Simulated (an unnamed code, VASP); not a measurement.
**Cross-check of TlCl between VASP and the unnamed code**

Wanted: the spread between two codes on one cell, functional and k mesh. The cell is taken from a series of VASP runs on this material, whose earlier steps may have relaxed, scaled or displaced it; both programs get it as it stands. Other levels of theory on this material are compared in a session of their own.

Calculated with the unnamed code; plane waves, with VASP 6.6.1 beside it; band structure at LDA, spin-orbit coupling.

## Step 1: The structure

Symmetry: Pm-3m, No. 221, cubic system. The conventional cell has a = 3.834 Å, b = 3.834 Å, c = 3.834 Å, α = 90.00°, β = 90.00°, γ = 90.00°. Nearest to Tl lie 8 Cl at 3.32 Å. Nearest to Cl lie 8 Tl at 3.32 Å. Farther neighbours and most contacts between anions are not listed.

Coordinates:

```xyz
2
Lattice="3.8340 0.0000 0.0000 0.0000 3.8340 0.0000 0.0000 0.0000 3.8340" Properties=species:S:1:pos:R:3 pbc="T T T"
Tl    0.0000    0.0000    0.0000
Cl    1.9170    1.9170    1.9170
```

## Step 2: VASP: band structure, LDA, spin-orbit coupling

Levels along a path test the potential and the projectors away from the mesh points.

Lines of VASP's logs that name or quote its potential files are left out.

Input file INCAR:

```
SYSTEM = TlCl
PREC = Accurate
ENCUT = 400
EDIFF = 1E-06
NELM = 100
ISMEAR = 0
SIGMA = 0.02
LREAL = .FALSE.
ALGO = Normal
GGA = CA
LNONCOLLINEAR = .TRUE.
MAGMOM = 0 0 0 0 0 0
NBANDS = 32
GGA_COMPAT = .FALSE.
LASPH = .TRUE.
LSORBIT = .TRUE.
LORBIT = 11
LWAVE = .FALSE.
LCHARG = .FALSE.
KPAR = 4
ISIF = 2
```

Input file POSCAR:

```
TlCl
1.0
    3.8340000000      0.0000000000      0.0000000000
    0.0000000000      3.8340000000      0.0000000000
    0.0000000000      0.0000000000      3.8340000000
Tl Cl
1 1
Direct
    0.0000000000      0.0000000000      0.0000000000
    0.5000000000      0.5000000000      0.5000000000
```

Input file KPOINTS:

```
Automatic mesh
0
Gamma
8 8 8
0 0 0
```

Input file KPOINTS_OPT:

```
Line mode
16
Line-mode
Reciprocal
  0.00000000   0.00000000   0.00000000 GAMMA
  0.00000000   0.50000000   0.00000000 X

  0.00000000   0.50000000   0.00000000 X
  0.50000000   0.50000000   0.00000000 M

  0.50000000   0.50000000   0.00000000 M
  0.00000000   0.00000000   0.00000000 GAMMA

  0.00000000   0.00000000   0.00000000 GAMMA
  0.50000000   0.50000000   0.50000000 R

  0.50000000   0.50000000   0.50000000 R
  0.00000000   0.50000000   0.00000000 X

  0.50000000   0.50000000   0.00000000 M
  0.50000000   0.50000000   0.50000000 R
```

PAW data sets: Tl_d and Cl (LDA family, release 64).

The run is started by

```bash
> mpirun -np 4 vasp_ncl
```

Numbers of over 12 decimals in the logs are rounded to 6 here.

Output:

```text
[banner, memory and clock lines left out]
running    4 mpi-ranks, on    1 nodes
 distrk:  each k-point on    1 cores,    4 groups
 distr:  one band on    1 cores,    1 groups

 POSCAR found type information on POSCAR TlCl
 POSCAR found :  2 types and       2 ions
 LDA part: xc-table for (Slater(with rela. corr.)+CA(PZ))
 , standard interpolation
 POSCAR, INCAR and KPOINTS ok, starting setup
 FFT: planning ... GRIDC
 FFT: planning ... GRID_SOFT
 FFT: planning ... GRID
 WAVECAR not read
 entering main loop
       N       E                     dE             d eps       ncg     rms          rms(c)
DAV:   1     0.990519178342E+02    0.99052E+02   -0.85335E+03  2304   0.905E+02
DAV:   2    -0.238103763606E+01   -0.10143E+03   -0.97284E+02  2648   0.231E+02
DAV:   3    -0.744141362553E+01   -0.50604E+01   -0.50352E+01  2696   0.454E+01
DAV:   4    -0.748591209453E+01   -0.44498E-01   -0.44492E-01  2544   0.504E+00
DAV:   5    -0.748658165164E+01   -0.66956E-03   -0.66955E-03  2672   0.625E-01    0.347E+00
DAV:   6    -0.715929768372E+01    0.32728E+00   -0.45273E-01  2544   0.444E+00    0.232E+00
DAV:   7    -0.713599043473E+01    0.23307E-01   -0.10677E-01  2512   0.167E+00    0.138E+00
DAV:   8    -0.713062203852E+01    0.53684E-02   -0.14768E-02  2536   0.794E-01    0.616E-01
DAV:   9    -0.713011256254E+01    0.50948E-03   -0.56435E-04  2576   0.184E-01    0.151E-01
DAV:  10    -0.713002145744E+01    0.91105E-04   -0.54018E-04  2488   0.126E-01    0.658E-02
DAV:  11    -0.713004801977E+01   -0.26562E-04   -0.63122E-05  2512   0.480E-02    0.145E-02
DAV:  12    -0.713004174605E+01    0.62737E-05   -0.15002E-05  2536   0.251E-02    0.855E-03
DAV:  13    -0.713004197055E+01   -0.22450E-06   -0.22430E-06  2240   0.722E-03
   1 F= -.71300420E+01 E0= -.71300420E+01  d E =-.846495E-17  mag=     0.0000     0.0000     0.0000
 Start KPOINTS_OPT (optional k-point list driver)
k-point batch [1-35\96]
       N       E                     dE             ncg
DAV:   1     0.370606599104E+03   -0.11897E+05     2328
DAV:   2    -0.310602010709E+04   -0.34766E+04     2680
DAV:   3    -0.327341394284E+04   -0.16739E+03     2648
DAV:   4    -0.327488438261E+04   -0.14704E+01     2632
DAV:   5    -0.327490717734E+04   -0.22795E-01     2712
DAV:   6    -0.327490769152E+04   -0.51418E-03     2672
DAV:   7    -0.327490770560E+04   -0.14080E-04     2696
DAV:   8    -0.327490770596E+04   -0.36778E-06     1936
[...]
k-point batch [71-96\96]
       N       E                     dE             ncg
DAV:   1     0.626373564115E+04   -0.14869E+05     1728
DAV:   2     0.374121768019E+04   -0.25225E+04     1944
DAV:   3     0.362827550678E+04   -0.11294E+03     2032
DAV:   4     0.362733806240E+04   -0.93744E+00     1776
DAV:   5     0.362732397232E+04   -0.14090E-01     1968
DAV:   6     0.362732366528E+04   -0.30704E-03     1800
DAV:   7     0.362732365731E+04   -0.79682E-05     1968
DAV:   8     0.362732365712E+04   -0.19303E-06     1224
```

OUTCAR, selected parts (step 2):

```text
ion  position               nearest neighbor table
   1  0.000  0.000  0.000-   2 3.32   2 3.32   2 3.32   2 3.32   2 3.32   2 3.32   2 3.32   2 3.32

  LATTYP: Found a simple cubic cell.
 ALAT       =     3.8340000000

 Subroutine GETGRP returns: Found 48 space group operations
 (whereof 48 operations were pure point group operations)

The static configuration has the point symmetry O_h .

 Found     35 irreducible k-points:

   k-points           NKPTS =     35   k-points in BZ     NKDIM =     35   number of bands    NBANDS=     32

   dimension x,y,z NGX =    28 NGY =   28 NGZ =   28
   dimension x,y,z NGXF=    56 NGYF=   56 NGZF=   56

   ENCUT  =  400.0 eV  29.40 Ry    5.42 a.u.   6.25  6.25  6.25*2*pi/ulx,y,z

   NELECT =      20.0000    total number of electrons

 k-points in reciprocal lattice and weights: Automatic mesh
   0.00000000  0.00000000  0.00000000       0.002
   0.12500000  0.00000000  0.00000000       0.012
   0.25000000  0.00000000  0.00000000       0.012
   0.37500000  0.00000000  0.00000000       0.012
   0.50000000  0.00000000  0.00000000       0.006
   0.12500000  0.12500000  0.00000000       0.023
   0.25000000  0.12500000  0.00000000       0.047
   0.37500000  0.12500000  0.00000000       0.047
   0.50000000  0.12500000  0.00000000       0.023
[...]
0.50000000  0.50000000  0.37500000       0.012
   0.50000000  0.50000000  0.50000000       0.002

 average (electrostatic) potential at core
       1 -85.5411       2 -95.4899

 E-fermi :   2.5708

 k-point     1 :       0.0000    0.0000    0.0000
  band No.  band energies     occupation
    ...
     16       0.7782      1.00000
     17       0.9753      1.00000
     18       0.9753      1.00000
     19       0.9753      1.00000
     20       0.9753      1.00000
     21       8.7369      0.00000
     22       8.7369      0.00000
     23      10.0844      0.00000
     24      10.0844      0.00000
     25      10.0844      0.00000
    ...

 k-point     2 :       0.1250    0.0000    0.0000
  band No.  band energies     occupation
    ...
     16       0.8618      1.00000
     17       1.0363      1.00000
     18       1.0363      1.00000
     19       1.0771      1.00000
     20       1.0771      1.00000
     21       8.0411      0.00000
     22       8.0411      0.00000
     23       9.5626      0.00000
     24       9.5626      0.00000
     25      10.1794      0.00000
    ...

 k-point     3 :       0.2500    0.0000    0.0000
  band No.  band energies     occupation
    ...
     16       1.0525      1.00000
     17       1.1887      1.00000
     18       1.1887      1.00000
     19       1.4159      1.00000
     20       1.4159      1.00000
     21       6.5012      0.00000
     22       6.5012      0.00000
     23       8.9614      0.00000
     24       8.9614      0.00000
     25       9.9982      0.00000
    ...

  Total       -1.1733244     -1.1733244     -1.1733244      0.0000000      0.0000000     -0.0000000
  in kB      -33.3558759    -33.3558759    -33.3558759      0.0000000      0.0000000     -0.0000000
  external PRESSURE =     -33.3558759 kB  Pullay stress =       0.0000000 kB

  energy-cutoff  :      400.00
  volume of cell :       56.36
      direct lattice vectors                 reciprocal lattice vectors
     3.834000000  0.000000000  0.000000000     0.260824204  0.000000000  0.000000000
     0.000000000  3.834000000  0.000000000     0.000000000  0.260824204  0.000000000
     0.000000000  0.000000000  3.834000000     0.000000000  0.000000000  0.260824204

 POSITION                                       TOTAL-FORCE (eV/Angst)
 -----------------------------------------------------------------------------------
      0.00000      0.00000      0.00000         0.000000      0.000000      0.000000
      1.91700      1.91700      1.91700         0.000000      0.000000      0.000000
 -----------------------------------------------------------------------------------
    total drift:                               -0.000000      0.000000      0.000000

  FREE ENERGIE OF THE ION-ELECTRON SYSTEM (eV)
  ---------------------------------------------------
  free  energy   TOTEN  =        -7.1300419706 eV

  energy  without entropy=       -7.1300419706  energy(sigma->0) =       -7.13004197

 Spin-Orbit-Coupling matrix elements
 Ion:    1  E_soc:     -0.3735582
 Ion:    2  E_soc:     -0.0044370

 total charge
# of ion       s       p       d       tot
------------------------------------------
    1        1.301   0.133   9.659  11.093
    2        1.600   3.452   0.000   5.052
--------------------------------------------------
tot          2.901   3.585   9.659  16.145

 magnetization (x)
# of ion       s       p       d       tot
------------------------------------------
    1       -0.000  -0.000   0.000  -0.000
    2        0.000   0.000   0.000   0.000
--------------------------------------------------
tot         -0.000  -0.000   0.000  -0.000

 magnetization (y)
# of ion       s       p       d       tot
------------------------------------------
    1        0.000  -0.000  -0.000   0.000
    2       -0.000   0.000   0.000  -0.000
--------------------------------------------------
tot          0.000  -0.000  -0.000   0.000

 magnetization (z)
# of ion       s       p       d       tot
------------------------------------------
    1        0.000   0.000  -0.000   0.000
    2       -0.000   0.000   0.000  -0.000
--------------------------------------------------
tot          0.000   0.000  -0.000   0.000

[... 3 further parts left out ...]
```

The run ends at a pressure of -3.34 GPa.

(Continued in part 2 of 2.)

[Lines on the potential files, build, host, timing and source positions are cut from VASP's logs without a mark.]

[Logs are printed without paths, hosts, clocks, repeated set-up lines and the standing remarks that a program may print on its own settings, such as how far it seeks lower states.]

[Hosts, paths, dates, database ids (printed as entryN), source tags and the programs' standing remarks are cut or masked in the printed files.]
